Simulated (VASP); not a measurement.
# Ba2ClF3 (P-3m1) in VASP: single point with PBEsol

Aim: the single point of Ba2ClF3 with PBEsol.

Everything below comes from runs of VASP 6.6.1. Logs are shortened: lines on timing, memory, paths and dates and some standing lists are left out, and cuts for length are marked.

### Step 1. The cell of the first run

Symmetry: P-3m1, No. 164, trigonal system. Conventional cell: a = 4.498 Å, b = 4.498 Å, c = 7.501 Å, α = 90.00°, β = 90.00°, γ = 120.00°. Ba (site symmetry 3m) has 7 F at 2.61 to 3.00 Å within 3.4 Å. Within 4.5 Å of Cl (site symmetry -3m) lie 6 Ba at 3.43 Å and 8 F at 3.62 to 3.75 Å and 6 Cl at 4.50 Å. F (site symmetry -3m) has 6 F at 2.87 Å and 6 Ba at 3.00 Å and 2 Cl at 3.75 Å within 3.8 Å. Within 3.4 Å of F (site symmetry 3m) lie 4 Ba at 2.61 to 2.74 Å and 3 F at 2.87 Å.

### Step 2. Single point, PBEsol

Input file INCAR:

```
SYSTEM = Ba2ClF3
PREC = Accurate
ENCUT = 520
EDIFF = 1E-6
ISMEAR = 0
SIGMA = 0.1
LREAL = .FALSE.
LASPH = .TRUE.
NELM = 80
ALGO = Normal
ISIF = 2
LWAVE = .FALSE.
LCHARG = .FALSE.
GGA = PS
NBANDS = 33
```

Input file KPOINTS:

```
Automatic mesh
0
G
  6 6 4
  0 0 0
```

Input file POSCAR:

```
Ba2ClF3
1.0
    4.4976579259      0.0000000000      0.0000000000
   -2.2488289630      3.8950860214      0.0000000000
    0.0000000000      0.0000000000      7.5007560000
Ba Cl F
2 1 3
Direct
    0.6666666700      0.3333333300      0.2012390000
    0.3333333300      0.6666666700      0.7987610000
    0.0000000000      0.0000000000      0.5000000000
    0.0000000000      0.0000000000      0.0000000000
    0.6666666700      0.3333333300      0.8357330000
    0.3333333300      0.6666666700      0.1642670000
```

Potentials or basis: VASP PAW PBE potentials, release 64 (Ba_sv, Cl, F).

The run is started by

```sh
$ cat potpaw_PBE.64/Ba_sv/POTCAR potpaw_PBE.64/Cl/POTCAR potpaw_PBE.64/F/POTCAR > POTCAR
$ mpirun -np 1 vasp_std > vasp.out
```

OUTCAR:

```text
SYSTEM = Ba2ClF3
   PREC = Accurate
   ENCUT = 520
   EDIFF = 1E-6
   ISMEAR = 0
   LREAL = .FALSE.
   LASPH = .TRUE.
   NELM = 80
   ISIF = 2
   GGA = PS

 ion  position               nearest neighbor table
   1  0.667  0.333  0.201-   6 2.61   6 2.61   6 2.61   5 2.74   4 3.00   4 3.00   4 3.00   3 3.43
                             3 3.43   3 3.43   2 3.98   2 3.98   2 3.98
   2  0.333  0.667  0.799-   5 2.61   5 2.61   5 2.61   6 2.74   4 3.00   4 3.00   4 3.00   3 3.43
                             3 3.43   3 3.43   1 3.98   1 3.98   1 3.98
   3  0.000  0.000  0.500-   1 3.43   2 3.43   1 3.43   2 3.43   1 3.43   2 3.43
   4  0.000  0.000  0.000-   1 3.00   2 3.00   1 3.00   2 3.00   1 3.00   2 3.00
   5  0.667  0.333  0.836-   2 2.61   2 2.61   2 2.61   1 2.74
   6  0.333  0.667  0.164-   1 2.61   1 2.61   1 2.61   2 2.74

  LATTYP: Found a hexagonal cell.
 ALAT       =     4.4976579259
 C/A-ratio  =     1.6677026407

  Lattice vectors:

 A1 = (   4.4976579259,   0.0000000000,   0.0000000000)
 A2 = (  -2.2488289630,   3.8950860214,   0.0000000000)
 A3 = (   0.0000000000,   0.0000000000,   7.5007560000)

Analysis of symmetry for initial positions (statically):
=====================================================================
 Subroutine PRICEL returns:
 Original cell was already a primitive cell.

 Routine SETGRP: Setting up the symmetry group for a
 hexagonal supercell.

 Subroutine GETGRP returns: Found 12 space group operations
 (whereof 12 operations were pure point group operations)
 out of a pool of 24 trial point group operations.

The static configuration has the point symmetry D_3d.

Analysis of symmetry for dynamics (positions and initial velocities):
=====================================================================
 Subroutine PRICEL returns:
 Original cell was already a primitive cell.

 Routine SETGRP: Setting up the symmetry group for a
 hexagonal supercell.

 Subroutine GETGRP returns: Found 12 space group operations
 (whereof 12 operations were pure point group operations)
 out of a pool of 24 trial point group operations.

The dynamic configuration has the point symmetry D_3d.

 Subroutine INISYM returns: Found 12 space group operations
 (whereof 12 operations are pure point group operations),
 and found     1 'primitive' translations

----------------------------------------------------------------------------------------

                                     Primitive cell

  volume of cell :     131.4040

  direct lattice vectors                    reciprocal lattice vectors
     4.497657926  0.000000000  0.000000000     0.222337940  0.128366870  0.000000000
    -2.248828963  3.895086021  0.000000000     0.000000000  0.256733740  0.000000000
     0.000000000  0.000000000  7.500756000     0.000000000  0.000000000  0.133319895

  length of vectors
     4.497657926  4.497657926  7.500756000     0.256733740  0.256733740  0.133319895

  position of ions in fractional coordinates (direct lattice)
     0.666666670  0.333333330  0.201239000
     0.333333330  0.666666670  0.798761000
     0.000000000  0.000000000  0.500000000
     0.000000000  0.000000000  0.000000000
     0.666666670  0.333333330  0.835733000
     0.333333330  0.666666670  0.164267000

  ion indices of the primitive-cell ions
   primitive index   ion index
                 1           1
                 2           2
                 3           3
                 4           4
                 5           5
                 6           6

----------------------------------------------------------------------------------------

 KPOINTS: Automatic mesh

Automatic generation of k-mesh.
 Grid dimensions read from file:
 generate k-points for:    6    6    4

 Generating k-lattice:

  Cartesian coordinates                     Fractional coordinates (reciprocal lattice)
     0.037056323  0.021394478  0.000000000     0.166666667  0.000000000  0.000000000
     0.000000000  0.042788957  0.000000000     0.000000000  0.166666667  0.000000000
     0.000000000  0.000000000  0.033329974     0.000000000  0.000000000  0.250000000

  Length of vectors
     0.042788957  0.042788957  0.033329974

  Shift w.r.t. Gamma in fractional coordinates (k-lattice)
     0.000000000  0.000000000  0.000000000

 Subroutine IBZKPT returns following result:
 ===========================================

 Found     24 irreducible k-points:

 Following reciprocal coordinates:
            Coordinates               Weight
  0.000000  0.000000  0.000000      1.000000
  0.166667 -0.000000  0.000000      6.000000
  0.333333  0.000000  0.000000      6.000000
  0.500000  0.000000  0.000000      3.000000
  0.166667  0.166667  0.000000      6.000000
  0.333333  0.166667  0.000000     12.000000
[... 16 lines left out ...]
  0.333333  0.166667  0.500000     12.000000
  0.333333  0.333333  0.500000      2.000000
   k-points           NKPTS =     24   k-points in BZ     NKDIM =     24   number of bands    NBANDS=     33
   number of dos      NEDOS =    301   number of ions     NIONS =      6
   total plane-waves  NPLWV =  72576
   dimension x,y,z NGX =    36 NGY =   36 NGZ =   56
   dimension x,y,z NGXF=    72 NGYF=   72 NGZF=  112
   ions per type =               2   1   3
   NGX,Y,Z   is equivalent  to a cutoff of  13.31, 13.31, 12.41 a.u.
   NGXF,Y,Z  is equivalent  to a cutoff of  26.61, 26.61, 24.82 a.u.
 SYSTEM =  Ba2ClF3
   PREC   = accura    normal or accurate (medium, high low for compatibility)
   ISTART =      0    job   : 0-new  1-cont  2-samecut
   ICHARG =      2    charge: 1-file 2-atom 10-const
   ISPIN  =      1    spin polarized calculation?
   LNONCOLLINEAR =      F non collinear calculations
   LSORBIT =      F    spin-orbit coupling
   LASPH  =      T    aspherical Exc in radial PAW
   ENCUT  =  520.0 eV  38.22 Ry    6.18 a.u.   8.36  8.36 13.95*2*pi/ulx,y,z
   NELM   =     80;   NELMIN=  2; NELMDL= -5     # of ELM steps
   EDIFF  = 0.1E-05   stopping-criterion for ELM
   LREAL  =      F    real-space projection
   EDIFFG = 0.1E-04   stopping-criterion for IOM
   NSW    =      0    number of steps for IOM
   IBRION =     -1    ionic relax: 0-MD 1-quasi-New 2-CG
   NFREE  =      0    steps in history (QN), initial steepest desc. (CG)
   ISIF   =      2    stress and relaxation
   ISYM   =      2    0-nonsym 1-usesym 2-fastsym
   POTIM  = 0.5000    time-step for ionic-motion
   TEBEG  =    0.0;   TEEND  =   0.0 temperature during run
   PSTRESS=    0.0 pullay stress
   NELECT =      48.0000    total number of electrons
   NUPDOWN=      -1.0000    fix difference up-down
   EMIN   =  10.00;   EMAX   =-10.00  energy-range for DOS
   EFERMI =   0.00;   METHOD = LEGACY
   ISMEAR =     0;   SIGMA  =   0.10  broadening in eV -4-tet -1-fermi 0-gaus
   EFERMI_NEDOS =   21; number of points for ismear=-14 and -15
   IALGO  =     38    algorithm
   IMIX   =      4    mixing-type and parameters
     AMIX     =   0.40;   BMIX     =  1.00
     AMIX_MAG =   1.60;   BMIX_MAG =  1.00
  volume/ion in A,a.u.               =      21.90       147.79
  Fermi-wavevector in a.u.,A,eV,Ry     =   1.170269  2.211488 18.633584  1.369530
  Thomas-Fermi vector in A             =   2.306730
   LORBIT       =      0    0 simple, 1 ext, 2 COOP (PROOUT), +10 PAW based schemes
   GGA     = PS    functional components
   LHFCALC =     F    Hartree Fock is set to
   AEXX    =    0.0000 exact exchange contribution
   IVDW    =     0    specifies the selected vdW correction
   LEPSILON=     F    determine dielectric tensor
   LRPA    =     F    only Hartree local field effects (RPA)
 non-spin polarized calculation
 Gauss-broadening in eV      SIGMA  =   0.10
  energy-cutoff  :      520.00
  volume of cell :      131.40
 maximum number of plane-waves:      3604
 NGX is ok and might be reduce to    36
   NGX = 17   NGY = 17   NGZ = 27

 number of electron      48.0000026 magnetization

 Free energy of the ion-electron system (eV)
  ---------------------------------------------------
  ext. energy  EPLUGINS =         0.00000000
  ---------------------------------------------------
  free energy    TOTEN  =       -33.14304068 eV

  energy without entropy =      -33.14304068  energy(sigma->0) =      -33.14304068

 E-fermi :  -0.5175     XC(G=0):  -9.0765

 val. band max:       -0.9786694442   @ k =   0.0000   0.0000   0.0000
 cond. band min:       4.5774588784   @ k =   0.0000   0.0000   0.0000
 fundamental gap:      5.5561283226
 Fermi energy:        -0.5174719452

 k-point     1 :       0.0000    0.0000    0.0000
  band No.  band energies     occupation
      1     -25.2092      2.00000
      2     -25.0295      2.00000
      3     -20.8452      2.00000
      4     -20.7717      2.00000
      5     -19.7390      2.00000
      6     -13.2065      2.00000
[... 25 lines left out ...]
     32       8.2925      0.00000
     33       8.2925      0.00000

 k-point     2 :       0.1667   -0.0000    0.0000
  band No.  band energies     occupation
      1     -25.1731      2.00000
      2     -25.0140      2.00000
      3     -20.8892      2.00000
      4     -20.8218      2.00000
      5     -19.7507      2.00000
      6     -13.1867      2.00000
[... 25 lines left out ...]
     32       8.0840      0.00000
     33       8.4177      0.00000

 k-point     3 :       0.3333    0.0000    0.0000
  band No.  band energies     occupation
      1     -25.0924      2.00000
      2     -24.9885      2.00000
      3     -20.9756      2.00000
      4     -20.9238      2.00000
      5     -19.7769      2.00000
      6     -13.1448      2.00000
[... 25 lines left out ...]
     32       7.9239      0.00000
     33       8.6949      0.00000

 k-point     4 :       0.5000    0.0000    0.0000
  band No.  band energies     occupation
      1     -25.0415      2.00000
      2     -24.9848      2.00000
      3     -21.0180      2.00000
      4     -20.9758      2.00000
      5     -19.7912      2.00000
      6     -13.1225      2.00000
[... 673 lines left out ...]
     32       7.8830      0.00000
     33       7.9268      0.00000

 k-point    23 :       0.3333    0.1667    0.5000
  band No.  band energies     occupation
      1     -25.0415      2.00000
      2     -24.9848      2.00000
      3     -21.0124      2.00000
      4     -20.9790      2.00000
      5     -19.7951      2.00000
      6     -13.1266      2.00000
[... 25 lines left out ...]
     32       8.1819      0.00000
     33       8.3017      0.00000

 k-point    24 :       0.3333    0.3333    0.5000
  band No.  band energies     occupation
      1     -24.9994      2.00000
      2     -24.9994      2.00000
      3     -21.0173      2.00000
      4     -21.0173      2.00000
      5     -19.8073      2.00000
      6     -13.1222      2.00000
[... 25 lines left out ...]
     32       7.8143      0.00000
     33       7.9839      0.00000

------------------------ aborting loop because EDIFF is reached ----------------------------------------

  FORCE on cell =-STRESS in cart. coord.  units (eV):
  Direction    XX          YY          ZZ          XY          YZ          ZX
  --------------------------------------------------------------------------------------
  -------------------------------------------------------------------------------------
  Total       -2.4069630     -2.4069630     -2.1666316      0.0000000     -0.0000000     -0.0000000
  in kB      -29.3475256    -29.3475256    -26.4172215      0.0000000     -0.0000000     -0.0000000
  external PRESSURE =     -28.3707576 kB  Pullay stress =       0.0000000 kB

 VOLUME and BASIS-vectors are now :
 -----------------------------------------------------------------------------
  energy-cutoff  :      520.00
  volume of cell :      131.40
      direct lattice vectors                 reciprocal lattice vectors
     4.497657926  0.000000000  0.000000000     0.222337940  0.128366870  0.000000000
    -2.248828963  3.895086021  0.000000000     0.000000000  0.256733740  0.000000000
     0.000000000  0.000000000  7.500756000     0.000000000  0.000000000  0.133319895

 POSITION                                       TOTAL-FORCE (eV/Angst)
 -----------------------------------------------------------------------------------
      2.24883      1.29836      1.50944        -0.000000      0.000000     -0.131550
     -0.00000      2.59672      5.99131        -0.000000      0.000000      0.131550
      0.00000      0.00000      3.75038        -0.000000      0.000000     -0.000000
      0.00000      0.00000      0.00000        -0.000000      0.000000     -0.000000
      2.24883      1.29836      6.26863        -0.000000      0.000000      0.055117
     -0.00000      2.59672      1.23213         0.000000      0.000000     -0.055117
 -----------------------------------------------------------------------------------
    total drift:                                0.000000      0.000000     -0.000000

  FREE ENERGIE OF THE ION-ELECTRON SYSTEM (eV)
  ---------------------------------------------------
  free  energy   TOTEN  =       -33.1430406832 eV

  energy  without entropy=      -33.1430406832  energy(sigma->0) =      -33.14304068
```

Wall time 76 s (1 thread of Intel Xeon Platinum 8375C at 2.90GHz (Ice Lake), shared host); peak memory 0.3 GiB.

Results:

```yaml
Free_energy: -33.1430 eV
Pressure: -2.8 GPa
Largest_force: 0.132 eV/Å
Band_gap_on_the_k_mesh: 5.56 eV, direct
```

Forces on the atoms (eV/Å):
```
Ba   0.000  0.000 -0.132
Ba   0.000  0.000  0.132
Cl   0.000  0.000  0.000
F    0.000  0.000  0.000
F    0.000  0.000  0.055
F    0.000  0.000 -0.055
```

Caveat: the PAW data sets were made with another functional, which shifts forces and pressure a little; spin-orbit coupling is left out, which moves the levels of the heavy elements.
